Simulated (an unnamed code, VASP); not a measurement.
**SrTiO3 (Tausonite) in two plane-wave programs**

Wanted: the spread between two codes on one cell, functional and k mesh. The cell is taken from a series of VASP runs on this material, whose earlier steps may have relaxed, scaled or displaced it; both programs get it as it stands.

Main program and level: unnamed code; plane waves, with VASP 6.6.1 beside it; band structure at PBEsol and single point at PBEsol.

### 1. The structure

It takes space group Pm-3m (No. 221, cubic). The conventional cell has a = 3.896 Å, b = 3.896 Å, c = 3.896 Å, α = 90.00°, β = 90.00°, γ = 90.00°. Nearest to Sr lie 12 O at 2.75 Å. Nearest to Ti lie 6 O at 1.95 Å. O has 2 Ti at 1.95 Å and 4 Sr at 2.75 Å nearest. Farther neighbours and most contacts between anions are not listed.

### 2. The unnamed code: band structure, PBEsol

The unnamed code runs on its default PAW (the set named soft_2) files.

Levels along a path test the potential and the projectors away from the mesh points.

The input, input.yaml:

```yaml
crystal:
  lattice:
    - [3.895938983, 0.0, 0.0]
    - [0.0, 3.895938983, 0.0]
    - [0.0, 0.0, 3.895938983]
  atoms:
    - { symbol: Sr, position: [0.5, 0.5, 0.5] }
    - { symbol: Ti, position: [0.0, 0.0, 0.0] }
    - { symbol: O, position: [0.5, 0.0, 0.0] }
    - { symbol: O, position: [0.0, 0.5, 0.0] }
    - { symbol: O, position: [0.0, 0.0, 0.5] }
hamiltonian:
  xc: pbesol
  pseudopotentials: { kind: paw }
kpoints:
  mp_grid: { grid: [6, 6, 6] }
  band_path:
    path:
      - [0.0, 0.0, 0.0]
      - [0.0, 0.1, 0.0]
      - [0.0, 0.2, 0.0]
      - [0.0, 0.3, 0.0]
      - [0.0, 0.43333, 0.0]
      - [0.0, 0.5, 0.0]
      - [0.1, 0.5, 0.0]
      - [0.2, 0.5, 0.0]
      - [0.33333, 0.5, 0.0]
      - [0.43333, 0.5, 0.0]
      - [0.5, 0.5, 0.0]
      - [0.36667, 0.36667, 0.0]
      - [0.26667, 0.26667, 0.0]
      - [0.16667, 0.16667, 0.0]
      - [0.06667, 0.06667, 0.0]
      - [0.03333, 0.03333, 0.03333]
      - [0.13333, 0.13333, 0.13333]
      - [0.23333, 0.23333, 0.23333]
      - [0.33333, 0.33333, 0.33333]
      - [0.46667, 0.46667, 0.46667]
      - [0.5, 0.5, 0.5]
      - [0.46667, 0.5, 0.46667]
      - [0.36667, 0.5, 0.36667]
      - [0.23333, 0.5, 0.23333]
      - [0.13333, 0.5, 0.13333]
      - [0.03333, 0.5, 0.03333]
      - [0.5, 0.5, 0.03333]
      - [0.5, 0.5, 0.16667]
      - [0.5, 0.5, 0.26667]
      - [0.5, 0.5, 0.36667]
      - [0.5, 0.5, 0.5]
    npoints: 1
scf:
  occupations: { method: gaussian, width: 0.05 }
  n_extra_bands: 8
output:
  forces: true
  stress: true
  eigenvalues: true
  write_density: true
  write_potential: true
  elf: true
  volumetric_format: npy
```

Launch:

```console
$ dft run input.yaml --threads 2 --pin off --max-ram 4608MiB --backend cpu --events-out ev --progress --plain --runs-dir out
```

Numbers of over 12 decimals in the logs are rounded to 6 here.

The program printed:

```text
scf.n_extra_bands = 8 over 20 filled bands (N_el = 40.0): the run solves 28 bands
Engine: dft, aarch64-unknown-linux-gnu
Pseudopotentials: kind: paw
Pseudopotential: Sr, paw, valence charge 10, recommended cutoff 420 eV (normal), Sr.paw
Pseudopotential: Ti, paw, valence charge 12, recommended cutoff 420 eV (normal), Ti.paw
Pseudopotential: O, paw, valence charge 6, recommended cutoff 420 eV (normal), O.paw
Functional definition: PBEsol
  exchange = pbesol_x
  correlation = pbesol_c
Crystal: 5 atoms, lattice volume = 59.134 Å³
Basis set: ecut = 420 eV, 1189 PW (Γ), exchange–correlation on 54×54×54 points (8 copies of the dense FFT grid, shifted against one another)
Bands: 28, of which v1, the nominal top of the filled ones, is band 20 counted from 1 (19 counted from 0)
Symmetry: 48 space group operations
Space group: Pm-3m (ITA 221), of the structure as read, at distance tolerance 3.9e-5 Å
k-points: 20 of 216
Non-local potential: Sr, projectors of the file, l = 0: 3, l = 1: 2, l = 2: 2
Non-local potential: Ti, projectors of the file, l = 0: 3, l = 1: 2, l = 2: 3, l = 3: 1
Non-local potential: O, projectors of the file, l = 0: 2, l = 1: 2, l = 2: 1
PAW form: soft (Blöchl's): semilocal exchange-correlation on the pseudo side does not see the compensation charge
PAW frozen core: Sr, regenerated for the run's functional, and the local potential with it (the file was generated under x = pbe(κ = 0.804, μ = 0.219515), c = pbe(β = 0.066725))
PAW frozen core: Ti, regenerated for the run's functional, and the local potential with it (the file was generated under x = pbe(κ = 0.804, μ = 0.219515), c = pbe(β = 0.066725))
PAW frozen core: O, regenerated for the run's functional, and the local potential with it (the file was generated under x = pbe(κ = 0.804, μ = 0.219515), c = pbe(β = 0.066725))
PAW one-centre angular grid: Sr, 110 points (default); XC on 64 Gauss nodes
PAW one-centre angular grid: Ti, 590 points (default); XC on 64 Gauss nodes
PAW one-centre angular grid: O, 110 points (default); XC on 64 Gauss nodes
Initial density: superposition of atomic densities (neutral atoms: chi_scale 0, normalization atom), corrected by the library's trained network
Initial wavefunctions: pseudopotential atomic-orbital guess
Functional: x = pbesol(κ = 0.804, μ = 0.123457), c = pbesol(β = 0.046)
SCF iter   1: F=—  HF=-7657.271482 eV  |F-HF|=—  |Δ(HF+E_count)|=         —  Δρ=1.64e-2  dr2=1.32e-1  ethr=1.77e-3  ⟨swp⟩=7.0  Hψ=2823  notcnv=0  defer=4
preconditioner: auto → Resta (q_TF=auto, 2.556 Å⁻¹)  ε∞=4.9  [insulator: Δε(μ)=1.646 eV  Ē_g=13.391 eV  σ=0.050 eV  W_gap=1.00  n_scr=18 (ndim 8)  ℏωp=26.4 eV  f_vac=0.000  D(μ)=0.00/eV (n_scr^D=0)  ε∞_Penn≈4.9]
SCF iter   2: F=—  HF=-7657.245192 eV  |F-HF|=—  |Δ(HF+E_count)|=   2.63e-2  Δρ=5.67e-3  dr2=2.06e-2  ethr=3.31e-4  ⟨swp⟩=2.1  Hψ=938  notcnv=0  defer=59
SCF iter   3: F=—  HF=-7657.241532 eV  |F-HF|=—  |Δ(HF+E_count)|=   3.66e-3  Δρ=1.31e-3  dr2=1.04e-3  ethr=5.14e-5  ⟨swp⟩=2.0  Hψ=690  notcnv=0  defer=60
SCF iter   4: F=—  HF=-7657.241372 eV  |F-HF|=—  |Δ(HF+E_count)|=   1.60e-4  Δρ=2.27e-4  dr2=2.93e-5  ethr=2.61e-6  ⟨swp⟩=2.2  Hψ=632  notcnv=0  defer=60
SCF iter   5: F=—  HF=-7657.241615 eV  |F-HF|=—  |Δ(HF+E_count)|=   2.44e-4  Δρ=4.45e-5  dr2=6.32e-7  ethr=7.33e-8  ⟨swp⟩=2.0  Hψ=788  notcnv=0  defer=60
SCF iter   6: F=-7657.241616 eV  HF=-7657.241616 eV  |F-HF|=2.35e-8  |Δ(HF+E_count)|=   4.47e-7  Δρ=1.08e-5  dr2=8.24e-8  ethr=2.50e-10  ⟨swp⟩=14.6  Hψ=4451  notcnv=0
SCF 1 converged in 6 iterations: F = -7657.241616 eV  dr2 = 8.24e-8
  greatest PAW one-centre occupation: 0.999 electrons in one spin orbital (limit 2), on the Ti atom at site 1 (counted from 0), in its partial waves of l = 0
NSCF: frozen V_eff on 31 k-points
SCF converged after 6 iterations
Free energy (F): -7657.241616 eV
Harris-Foulkes:  -7657.241616 eV  (|F-HF|=2.35e-8)
Internal energy: -7657.241616 eV  (E = F + TS)
E sigma→0 (E₀):  -7657.241616 eV
Fermi energy:    10.874034 eV
--- Per-component energies (eV) ---
  E_band       = -204.202216
  E_kinetic    = 1045.768414
  E_local      = -2371.720048  (includes V_loc(G=0)·N_el)
  E_nonlocal   = 351.454343
  E_hartree    = 826.954868
  E_xc         = -490.917493
  E_vxc        = -568.878547  (∫ρ·V_xc dr)
  E_paw        = -4121.142180  (= ΣΔE_a)
  E_vpaw       = -314.754814  (= ΣTr[D̂ρ^β])
  E_aug_tail   = 0.007600  (compensation charges beyond the density's cutoff)
  E_ewald      = -2898.026714
  E_core_change = 0.379595  (= ΣΔE_core)
  E_smearing   = -0.000000  (= −TS)
  E_closure    = 0.000000  (closes the sum)
  Σ components = -7657.241616   (vs F -7657.241616, Δ=0.00e0)
--- Forces (eV/Å), atoms counted from 1 ---
  atom   1  Sr     0.00000000     0.00000000     0.00000000
  atom   2  Ti     0.00000000     0.00000000     0.00000000
  atom   3  O      0.00000000    -0.00000000     0.00000000
  atom   4  O      0.00000000     0.00000000     0.00000000
  atom   5  O      0.00000000     0.00000000     0.00000000
  max |Σ_I F_I| component: 2.13e-29 eV/Å
--- Stress (GPa, compression-positive) ---
       -0.684711       0.000000      -0.000000
        0.000000      -0.684711       0.000000
       -0.000000       0.000000      -0.684711
  P = ⅓ Tr σ = -0.6847 GPa (-6.847 kbar)
--- Band table (eV; the first three rows and the last of 20) ---
  k-point 0: bands = [... 16 lower, 8.7499, 9.6080, 9.6080, 9.6080, 11.7961, 11.7961, 11.7961, 14.3793, ... 4 higher]
  k-point 1: bands = [... 16 lower, 8.5114, 8.8340, 9.4549, 9.4549, 11.8385, 12.3913, 12.3913, 14.3872, ... 4 higher]
  k-point 2: bands = [... 16 lower, 7.8185, 8.0962, 9.2864, 9.2864, 11.9267, 13.3552, 13.3552, 14.3952, ... 4 higher]
  k-point 19: bands = [... 16 lower, 6.1650, 9.9520, 9.9520, 9.9520, 14.4919, 14.4919, 14.4919, 16.8744, ... 4 higher]
```

Wall time 2.6 s (2 threads of Arm Neoverse V2, shared host); peak memory 0.34 GiB.

### 3. VASP: band structure, PBEsol

The same cell, functional, mesh and smearing now go to VASP, with its own data sets and cutoff.

Lines of VASP's logs that name or quote its potential files are left out.

The input, INCAR:

```
SYSTEM = SrTiO3
PREC = Accurate
ENCUT = 520
EDIFF = 1E-06
NELM = 100
ISMEAR = 0
SIGMA = 0.05
LREAL = .FALSE.
ALGO = Normal
GGA = PS
NBANDS = 35
LASPH = .TRUE.
LORBIT = 11
LWAVE = .FALSE.
LCHARG = .FALSE.
KPAR = 4
```

The input, POSCAR:

```
SrTiO3
1.0
    3.8959389830      0.0000000000      0.0000000000
    0.0000000000      3.8959389830      0.0000000000
    0.0000000000      0.0000000000      3.8959389830
Sr Ti O
1 1 3
Direct
    0.5000000000      0.5000000000      0.5000000000
    0.0000000000      0.0000000000      0.0000000000
    0.5000000000      0.0000000000      0.0000000000
    0.0000000000      0.5000000000      0.0000000000
    0.0000000000      0.0000000000      0.5000000000
```

The input, KPOINTS:

```
Automatic mesh
0
Gamma
6 6 6
0 0 0
```

The input, KPOINTS_OPT:

```
Line mode
16
Line-mode
Reciprocal
  0.00000000   0.00000000   0.00000000 GAMMA
  0.00000000   0.50000000   0.00000000 X

  0.00000000   0.50000000   0.00000000 X
  0.50000000   0.50000000   0.00000000 M

  0.50000000   0.50000000   0.00000000 M
  0.00000000   0.00000000   0.00000000 GAMMA

  0.00000000   0.00000000   0.00000000 GAMMA
  0.50000000   0.50000000   0.50000000 R

  0.50000000   0.50000000   0.50000000 R
  0.00000000   0.50000000   0.00000000 X

  0.50000000   0.50000000   0.00000000 M
  0.50000000   0.50000000   0.50000000 R
```

Potentials, in the order of the species: Sr_sv, Ti_sv and O (PBE family, release 64).

Launch:

```console
$ mpirun -np 4 vasp_std
```

The program printed:

```text
[banner, memory and clock lines left out]
running    4 mpi-ranks, on    1 nodes
 distrk:  each k-point on    1 cores,    4 groups
 distr:  one band on    1 cores,    1 groups

 POSCAR found type information on POSCAR SrTiO
 POSCAR found :  3 types and       5 ions
|                                                                             |
|               ----> ADVICE to this user running VASP <----                  |
|                                                                             |
|     You enforced a specific xc type in the INCAR file but a different       |
|     [... a line on the potential file left out ...]
|     I HOPE YOU KNOW WHAT YOU ARE DOING!                                     |
|                                                                             |

 LDA part: xc-table for (Slater+PW92), standard interpolation
 POSCAR, INCAR and KPOINTS ok, starting setup
 FFT: planning ... GRIDC
 FFT: planning ... GRID_SOFT
 FFT: planning ... GRID
 WAVECAR not read
 entering main loop
       N       E                     dE             d eps       ncg     rms          rms(c)
DAV:   1     0.385625075518E+03    0.38563E+03   -0.19625E+04  1400   0.123E+03
DAV:   2    -0.135439965274E+02   -0.39917E+03   -0.37167E+03  1529   0.360E+02
DAV:   3    -0.494539372488E+02   -0.35910E+02   -0.35274E+02  1734   0.110E+02
DAV:   4    -0.516058470079E+02   -0.21519E+01   -0.21422E+01  2093   0.211E+01
DAV:   5    -0.516277827846E+02   -0.21936E-01   -0.21926E-01  1719   0.218E+00    0.271E+01
DAV:   6    -0.423710200401E+02    0.92568E+01   -0.26000E+01  1740   0.507E+01    0.155E+01
DAV:   7    -0.421218352531E+02    0.24918E+00   -0.43785E+00  1606   0.162E+01    0.111E+01
DAV:   8    -0.422704162791E+02   -0.14858E+00   -0.17278E+00  1660   0.131E+01    0.497E+00
DAV:   9    -0.420293071028E+02    0.24111E+00   -0.56383E-01  1581   0.685E+00    0.144E+00
DAV:  10    -0.420214481869E+02    0.78589E-02   -0.24927E-02  1789   0.115E+00    0.772E-01
DAV:  11    -0.420158504343E+02    0.55978E-02   -0.14523E-02  1683   0.125E+00    0.150E-01
DAV:  12    -0.420158664335E+02   -0.15999E-04   -0.76767E-04  1628   0.188E-01    0.660E-02
DAV:  13    -0.420158725410E+02   -0.61075E-05   -0.14086E-04  2075   0.802E-02    0.372E-02
DAV:  14    -0.420158672225E+02    0.53185E-05   -0.23038E-05  1793   0.487E-02    0.690E-03
DAV:  15    -0.420158670497E+02    0.17282E-06   -0.20691E-06  1500   0.864E-03
   1 F= -.42015867E+02 E0= -.42015867E+02  d E =-.616228E-22
 Start KPOINTS_OPT (optional k-point list driver)
k-point batch [1-20\96]
       N       E                     dE             ncg
DAV:   1    -0.642763434704E+03   -0.11749E+05     1403
DAV:   2    -0.794383687336E+04   -0.73011E+04     1547
DAV:   3    -0.863101333585E+04   -0.68718E+03     1750
DAV:   4    -0.866036331273E+04   -0.29350E+02     2048
DAV:   5    -0.866118798576E+04   -0.82467E+00     1773
DAV:   6    -0.866119330638E+04   -0.53206E-02     1838
DAV:   7    -0.866119338549E+04   -0.79106E-04     1740
DAV:   8    -0.866119338650E+04   -0.10092E-05     1267
DAV:   9    -0.866119338657E+04   -0.74018E-07     1175
[...]
k-point batch [81-96\96]
       N       E                     dE             ncg
DAV:   1     0.362552941284E+04   -0.23495E+05     1120
DAV:   2    -0.249954822437E+04   -0.61251E+04     1224
DAV:   3    -0.309100678937E+04   -0.59146E+03     1524
DAV:   4    -0.311880391940E+04   -0.27797E+02     1545
DAV:   5    -0.311936801590E+04   -0.56410E+00     1418
DAV:   6    -0.311937647382E+04   -0.84579E-02     1545
DAV:   7    -0.311937662287E+04   -0.14905E-03     1402
DAV:   8    -0.311937662569E+04   -0.28234E-05     1004
DAV:   9    -0.311937662584E+04   -0.14470E-06      911
```

From OUTCAR (step 3):

```text
ion  position               nearest neighbor table
   1  0.500  0.500  0.500-   3 2.75   4 2.75   5 2.75   3 2.75   4 2.75   3 2.75   5 2.75   3 2.75
                             4 2.75   5 2.75   4 2.75   5 2.75   2 3.37   2 3.37   2 3.37   2 3.37
   2  0.000  0.000  0.000-   3 1.95   4 1.95   5 1.95   5 1.95   4 1.95   3 1.95   1 3.37   1 3.37
                             1 3.37   1 3.37   1 3.37   1 3.37   1 3.37   1 3.37
   3  0.500  0.000  0.000-   2 1.95   2 1.95   1 2.75   1 2.75   1 2.75   1 2.75
   4  0.000  0.500  0.000-   2 1.95   2 1.95   1 2.75   1 2.75   1 2.75   1 2.75
   5  0.000  0.000  0.500-   2 1.95   2 1.95   1 2.75   1 2.75   1 2.75   1 2.75

  LATTYP: Found a simple cubic cell.
 ALAT       =     3.8959389830

 Subroutine GETGRP returns: Found 48 space group operations
 (whereof 48 operations were pure point group operations)

The static configuration has the point symmetry O_h .

 Found     20 irreducible k-points:

   k-points           NKPTS =     20   k-points in BZ     NKDIM =     20   number of bands    NBANDS=     35

   dimension x,y,z NGX =    30 NGY =   30 NGZ =   30
   dimension x,y,z NGXF=    60 NGYF=   60 NGZF=   60

   ENCUT  =  520.0 eV  38.22 Ry    6.18 a.u.   7.24  7.24  7.24*2*pi/ulx,y,z

   NELECT =      40.0000    total number of electrons

 k-points in reciprocal lattice and weights: Automatic mesh
   0.00000000  0.00000000  0.00000000       0.005
   0.16666667  0.00000000  0.00000000       0.028
   0.33333333  0.00000000  0.00000000       0.028
   0.50000000  0.00000000  0.00000000       0.014
   0.16666667  0.16666667  0.00000000       0.056
   0.33333333  0.16666667  0.00000000       0.111
   0.50000000  0.16666667  0.00000000       0.056
   0.33333333  0.33333333  0.00000000       0.056
   0.50000000  0.33333333  0.00000000       0.056
[...]
0.50000000  0.50000000  0.33333333       0.028
   0.50000000  0.50000000  0.50000000       0.005

 average (electrostatic) potential at core
       1 -34.2430       2 -76.1775       3 -69.4544       4 -69.4544       5 -69.4544

 E-fermi :   4.4121

 k-point     1 :       0.0000    0.0000    0.0000
  band No.  band energies     occupation
    ...
     16       2.8843      2.00000
     17       2.8843      2.00000
     18       3.7284      2.00000
     19       3.7284      2.00000
     20       3.7284      2.00000
     21       5.8954      0.00000
     22       5.8954      0.00000
     23       5.8954      0.00000
     24       8.4655      0.00000
     25       8.4655      0.00000
    ...

 k-point     2 :       0.1667    0.0000    0.0000
  band No.  band energies     occupation
    ...
     16       2.5315      2.00000
     17       2.6399      2.00000
     18       2.9546      2.00000
     19       3.5755      2.00000
     20       3.5755      2.00000
     21       5.9389      0.00000
     22       6.4935      0.00000
     23       6.4935      0.00000
     24       8.4738      0.00000
     25       9.2110      0.00000
    ...

 k-point     3 :       0.3333    0.0000    0.0000
  band No.  band energies     occupation
    ...
     16       1.9439      2.00000
     17       1.9439      2.00000
     18       2.2167      2.00000
     19       3.4066      2.00000
     20       3.4066      2.00000
     21       6.0294      0.00000
     22       7.4587      0.00000
     23       7.4587      0.00000
     24       8.4823      0.00000
     25      10.2593      0.00000
    ...

  Total       -0.0010058     -0.0010058     -0.0010058      0.0000000     -0.0000000      0.0000000
  in kB       -0.0272518     -0.0272518     -0.0272518      0.0000000     -0.0000000      0.0000000
  external PRESSURE =      -0.0272518 kB  Pullay stress =       0.0000000 kB

  energy-cutoff  :      520.00
  volume of cell :       59.13
      direct lattice vectors                 reciprocal lattice vectors
     3.895938983  0.000000000  0.000000000     0.256677531  0.000000000  0.000000000
     0.000000000  3.895938983  0.000000000     0.000000000  0.256677531  0.000000000
     0.000000000  0.000000000  3.895938983     0.000000000  0.000000000  0.256677531

 POSITION                                       TOTAL-FORCE (eV/Angst)
 -----------------------------------------------------------------------------------
      1.94797      1.94797      1.94797         0.000000      0.000000      0.000000
      0.00000      0.00000      0.00000         0.000000      0.000000      0.000000
      1.94797      0.00000      0.00000         0.000000      0.000000      0.000000
      0.00000      1.94797      0.00000         0.000000      0.000000      0.000000
      0.00000      0.00000      1.94797         0.000000      0.000000      0.000000
 -----------------------------------------------------------------------------------
    total drift:                               -0.000000     -0.000000      0.000000

  FREE ENERGIE OF THE ION-ELECTRON SYSTEM (eV)
  ---------------------------------------------------
  free  energy   TOTEN  =       -42.0158670497 eV

  energy  without entropy=      -42.0158670497  energy(sigma->0) =      -42.01586705

 total charge
# of ion       s       p       d       tot
------------------------------------------
    1        1.997   5.762   0.208   7.967
    2        2.236   6.332   1.782  10.349
    3        1.560   3.475   0.000   5.035
    4        1.560   3.475   0.000   5.035
    5        1.560   3.475   0.000   5.035
--------------------------------------------------
tot          8.913  22.519   1.990  33.422

[... 3 further parts left out ...]
```

The run ends at a pressure of 0.00 GPa.

### 4. Side by side

Known differences besides the potentials themselves: the cutoff is 420 eV in the unnamed code and 520 eV in VASP; the unnamed code makes its cores anew for this functional, VASP keeps those of its PBE data sets. Total energies have different zeros and are not compared.

The two programs side by side:

| quantity | unnamed code | VASP | difference |
| --- | --- | --- | --- |
| pressure (GPa) | -0.68 | 0.00 | -0.68 |
| pressure without the unnamed code's Pulay correction (GPa) | -1.33 | 0.00 | -1.32 |
| gap over the path points (eV) | 1.844 | 1.812 | +0.032 |

Levels at points of the path, from each program's valence-band top (eV; 4 filled, then empty):

| k (reciprocal lattice) | unnamed code | VASP |
| --- | --- | --- |
| 0.000 0.000 0.000 | -1.20 -0.34 -0.34 -0.34 1.84 1.84 1.84 | -1.20 -0.35 -0.35 -0.35 1.81 1.81 1.81 |
| 0.000 0.100 0.000 | -1.30 -0.67 -0.41 -0.41 1.86 2.09 2.09 | -1.29 -0.68 -0.43 -0.43 1.83 2.06 2.06 |
| 0.000 0.200 0.000 | -1.52 -1.36 -0.54 -0.54 1.90 2.64 2.64 | -1.53 -1.37 -0.55 -0.55 1.87 2.61 2.61 |
| 0.000 0.300 0.000 | -1.99 -1.78 -0.64 -0.64 1.96 3.23 3.23 | -2.00 -1.79 -0.65 -0.65 1.93 3.20 3.20 |
| 0.000 0.433 0.000 | -2.36 -2.01 -0.72 -0.72 2.01 3.77 3.77 | -2.36 -2.02 -0.73 -0.73 1.99 3.74 3.74 |
| 0.000 0.500 0.000 | -2.40 -2.04 -0.73 -0.73 2.02 3.84 3.84 | -2.41 -2.05 -0.74 -0.74 1.99 3.81 3.81 |
| 0.100 0.500 0.000 | -2.20 -1.56 -0.96 -0.87 2.23 3.84 3.85 | -2.21 -1.57 -0.97 -0.88 2.21 3.81 3.82 |
| 0.200 0.500 0.000 | -2.02 -1.36 -1.18 -0.92 2.73 3.84 3.90 | -2.03 -1.37 -1.19 -0.93 2.70 3.81 3.87 |
| 0.333 0.500 0.000 | -1.75 -1.58 -1.54 -0.33 3.44 3.85 4.10 | -1.76 -1.59 -1.56 -0.34 3.41 3.82 4.07 |
| 0.433 0.500 0.000 | -1.70 -1.62 -1.59 -0.13 3.78 3.85 4.26 | -1.71 -1.63 -1.60 -0.13 3.75 3.82 4.23 |

Among the levels compared at these points, filled levels agree within 15 meV and empty ones within 32 meV. The unnamed code's pressure holds a Pulay correction of 0.64 GPa; VASP's holds none.

### 5. Further runs

Further runs change the set-up of one program: the unnamed code's method, potentials or start, or VASP's data sets, cutoff or form of LDA. The table gives the unnamed code less VASP for each quantity, since a change that brings one quantity closer may part another.

| run | pressure (GPa) | gap over the path points (eV) |
| --- | --- | --- |
| as above | -0.68 | 0.032 |
| unnamed code's all-electron LAPW method | -0.70 | 0.027 |

The further unnamed-code run took 30 s on 2 threads of Arm Neoverse V2, shared host.

(Part 1 of 2 ends here.)

[Lines on the potential files, build, host, timing and source positions are cut from VASP's logs without a mark.]

[Logs are printed without paths, hosts, clocks, repeated set-up lines and the standing remarks that a program may print on its own settings, such as how far it seeks lower states.]

[Hosts, paths, dates, database ids (printed as entryN), source tags and the programs' standing remarks are cut or masked in the printed files.]
